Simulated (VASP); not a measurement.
## VASP 6.6.1 run: RbIO3

INCAR

```
PREC = Accurate
ISIF = 2
ISMEAR = -4
SIGMA = 0.2
LWAVE = .FALSE.
EDIFF = 1E-7
NELM = 120
LREAL = .FALSE.
NSW = 0
GGA = PE
NBANDS = 25
IBRION = -1
LCHARG = .FALSE.
ENCUT = 520
LASPH = .TRUE.
```

KPOINTS

```
KPOINTS created by Atomic Simulation Environment
0
Gamma
6 6 6
0 0 0
```

POSCAR

```
Rb I  O
 1.0000000000000000
     3.2019061059655454    1.8486213521831345    2.6360561161495557
    -3.2019061059655454    1.8486213521831345    2.6360561161495557
     0.0000000000000000   -3.6972427044142075    2.6360561161159368
 Rb  I   O
   1   1   3
Cartesian
  0.0000000000000001 -0.0000000000246050  4.0589586730464546
  0.0000000000000000 -0.0000000000000427  0.0070504140129950
 -1.8143420600696827  1.0475108767724641  1.7860517112552712
  0.0000000000000000 -2.0950217535774094  1.7860517112362213
  1.8143420600696827  1.0475108767724641  1.7860517112552714
```

The recommended PBE PAW datasets give the neutral cell 34 valence electrons.

Command

```
mpirun -np 1 vasp_std
```

**Question.** How does this run end, and what does it give?

**Answer.** It converged. Results: gap between bands v and c on the k mesh 2.87 eV; least direct gap on the k mesh 2.87 eV; pressure 3.2 GPa; largest force 0.83 eV/Å. Band v is the last that the valence electrons fill when counted band by band, and c is the next.

OSZICAR

```
N       E                     dE             d eps       ncg     rms          rms(c)
DAV:   1     0.201856298884E+03    0.20186E+03   -0.16737E+04  1600   0.122E+03
DAV:   2    -0.158393834500E+02   -0.21770E+03   -0.21141E+03  2217   0.265E+02
DAV:   3    -0.281295148938E+02   -0.12290E+02   -0.12230E+02  2254   0.651E+01
DAV:   4    -0.283755220939E+02   -0.24601E+00   -0.24587E+00  2364   0.740E+00
DAV:   5    -0.283782416592E+02   -0.27196E-02   -0.27194E-02  2090   0.658E-01    0.328E+01
DAV:   6    -0.221519591339E+02    0.62263E+01   -0.23123E+01  1661   0.297E+01    0.142E+01
DAV:   7    -0.221142293109E+02    0.37730E-01   -0.21996E+00  2017   0.846E+00    0.129E+01
DAV:   8    -0.220842924737E+02    0.29937E-01   -0.84523E-02  1943   0.189E+00    0.897E+00
DAV:   9    -0.220725097176E+02    0.11783E-01   -0.44458E-02  1987   0.156E+00    0.944E-01
DAV:  10    -0.220713509048E+02    0.11588E-02   -0.77882E-03  1986   0.527E-01    0.134E+00
DAV:  11    -0.220714871712E+02   -0.13627E-03   -0.98595E-04  2053   0.192E-01    0.660E-01
DAV:  12    -0.220715647843E+02   -0.77613E-04   -0.12841E-04  2037   0.690E-02    0.209E-01
DAV:  13    -0.220715493431E+02    0.15441E-04   -0.67668E-05  2035   0.582E-02    0.557E-02
DAV:  14    -0.220715488342E+02    0.50887E-06   -0.98227E-06  2018   0.185E-02    0.303E-02
DAV:  15    -0.220715483297E+02    0.50451E-06   -0.18840E-06  1937   0.970E-03    0.313E-02
DAV:  16    -0.220715485883E+02   -0.25860E-06   -0.21442E-07  2051   0.270E-03    0.191E-02
DAV:  17    -0.220715488981E+02   -0.30976E-06   -0.55205E-08  1068   0.151E-03    0.110E-03
DAV:  18    -0.220715488468E+02    0.51223E-07   -0.83262E-09   952   0.595E-04
   1 F= -.22071549E+02 E0= -.22071549E+02  d E =0.000000E+00
```

Standard output (part)

```
POSCAR found type information on POSCAR RbI O
 POSCAR found :  3 types and       5 ions
 LDA part: xc-table for (Slater+PW92), standard interpolation
 POSCAR, INCAR and KPOINTS ok, starting setup
 WAVECAR not read
 entering main loop
```

On sound settings PBE gives a gap of 2.87 eV on its mesh and a pressure of 3.2 GPa for the intended cell.

Timing: the VASP run behind this (5 atoms in its input) took 63 s (wall time) on one MPI rank of Intel Xeon Platinum 8488C. The host was shared with other jobs.
